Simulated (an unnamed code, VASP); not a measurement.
**BaMgVO3: VASP beside the unnamed code**

The input INCAR:

```
SYSTEM = BaMgVO3
PREC     = Accurate       ! precision mode
ENCUT    = 520            ! plane-wave cutoff, eV
EDIFF    = 1E-7           ! SCF threshold, eV
ISMEAR   = -1             ! smearing method
SIGMA    = 0.05           ! smearing width, eV
LREAL    = .FALSE.        ! projectors in reciprocal space
LASPH    = .TRUE.         ! aspherical terms in the spheres
NELM     = 150            ! most SCF steps
ALGO     = Normal         ! electronic algorithm
ISIF     = 2              ! what is computed and relaxed
LWAVE    = .FALSE.        ! write WAVECAR
LCHARG   = .FALSE.        ! write CHGCAR
ISPIN    = 2              ! spin polarisation
MAGMOM   = 0 2 0 0 0 0    ! initial moments
LORBIT   = 11             ! projections on sites
LMAXMIX  = 4              ! l up to which the mixer works
GGA      = PE             ! functional
NBANDS   = 34             ! bands
```

The input KPOINTS:

```
regular mesh
0
G
  7 7 5
  0 0 0
```

File POSCAR:

```
BaMgVO3
1.0
    2.8108981833     -2.7964039242      0.0000000000
    2.8108981833      2.7964039242      0.0000000000
   -2.1184732364      0.0000000000      5.1740294952
Ba V Mg O
1 1 1 3
Direct
    0.8779043000      0.8779043000      0.0480078700
    0.5832049500      0.5832049500      0.4225561000
    0.1893630000      0.1893630000      0.6550739800
    0.3403388500      0.3403388500      0.0308237900
    0.6389360400      0.1202528600      0.5384356300
    0.1202528600      0.6389360400      0.5384356300
```

The input input.yaml:

```yaml
crystal:
  lattice:
    - [2.8108981833, -2.7964039242, 0.0]
    - [2.8108981833, 2.7964039242, 0.0]
    - [-2.1184732364, 0.0, 5.1740294952]
  atoms:
    - { symbol: Ba, position: [0.8779043, 0.8779043, 0.04800787] }
    - { symbol: V, position: [0.58320495, 0.58320495, 0.4225561], spin: 2.0 }
    - { symbol: Mg, position: [0.189363, 0.189363, 0.65507398] }
    - { symbol: O, position: [0.34033885, 0.34033885, 0.03082379] }
    - { symbol: O, position: [0.63893604, 0.12025286, 0.53843563] }
    - { symbol: O, position: [0.12025286, 0.63893604, 0.53843563] }
hamiltonian:
  xc: pbe
  pseudopotentials: { kind: paw }
magnetization:
  spin_polarized: true
kpoints:
  mp_grid: { grid: [7, 7, 5] }
scf:
  occupations: { method: fermi_dirac, width: 0.05 }
output:
  forces: true
  stress: true
  eigenvalues: true
```

Change from the starting cell: volume scaled by 0.96.

Alike in both runs: task single point; functional PBE; k mesh 7 × 7 × 5; occupations fermi-dirac, width 0.05 eV; collinear spin, ferromagnetic start.

|  | VASP | unnamed code |
| --- | --- | --- |
| version | VASP 6.6.1 | unnamed code |
| potentials or method | VASP PAW PBE potentials, release 64 (Ba_sv, V_sv, Mg, O) | unnamed-code PAW |
| plane-wave cutoff (eV) | 520 | 420 |
| valence electrons in the cell | 43 | 51 |

|  | VASP | unnamed code | unnamed code less VASP |
| --- | --- | --- | --- |
| gap on the k mesh at the Fermi level (eV) | none | 0.05 | - |
| pressure (GPa) | 3.8 | 2.8 | -1.05 |
| largest component of the traceless stress (GPa) | 2.43 | 2.47 | +0.040 |
| rms of the force components (eV/Å) | 0.151 | 0.157 | +0.0052 |
| net moment per atom (μB) | 0.50 | 0.50 | 0.000 |
| size of the moment on the site where the two differ most (μB) | 2.38 | 1.92 | -0.456 |

Site moments also hang on the region over which each program counts them. Atom by atom the forces differ by 0.030 eV/Å (rms over components). A gap of «none» marks a metal or a gap that the smearing closes. The two sets of potentials don't hold the same shells in valence.

Caveats: semilocal functionals often make such compounds metallic where correlation or magnetic order opens a gap, which also shifts bond lengths (VASP); odd divisions of the mesh miss points on the zone boundary, where band edges often lie, so the gap on the mesh can be too wide (unnamed code); the pressure holds a Pulay correction of +0.5 GPa for the finite cutoff (unnamed code); spin-orbit coupling is left out, which moves the levels of the heavy elements (unnamed code). The runs have no spin-orbit coupling, so splittings on Ba are missing.

Time and hardware:

- unnamed code: 40 s of wall time on 2 threads of an Arm Neoverse V2, started by `dft run input.yaml --threads 2 --pin off --max-ram 5120MiB --backend cpu --events-out ev --progress --plain --runs-dir out`.

Each time is that of a single run on a host shared with other jobs, which can slow it. A run may also have computed things that aren't shown. The unnamed code was a development build.
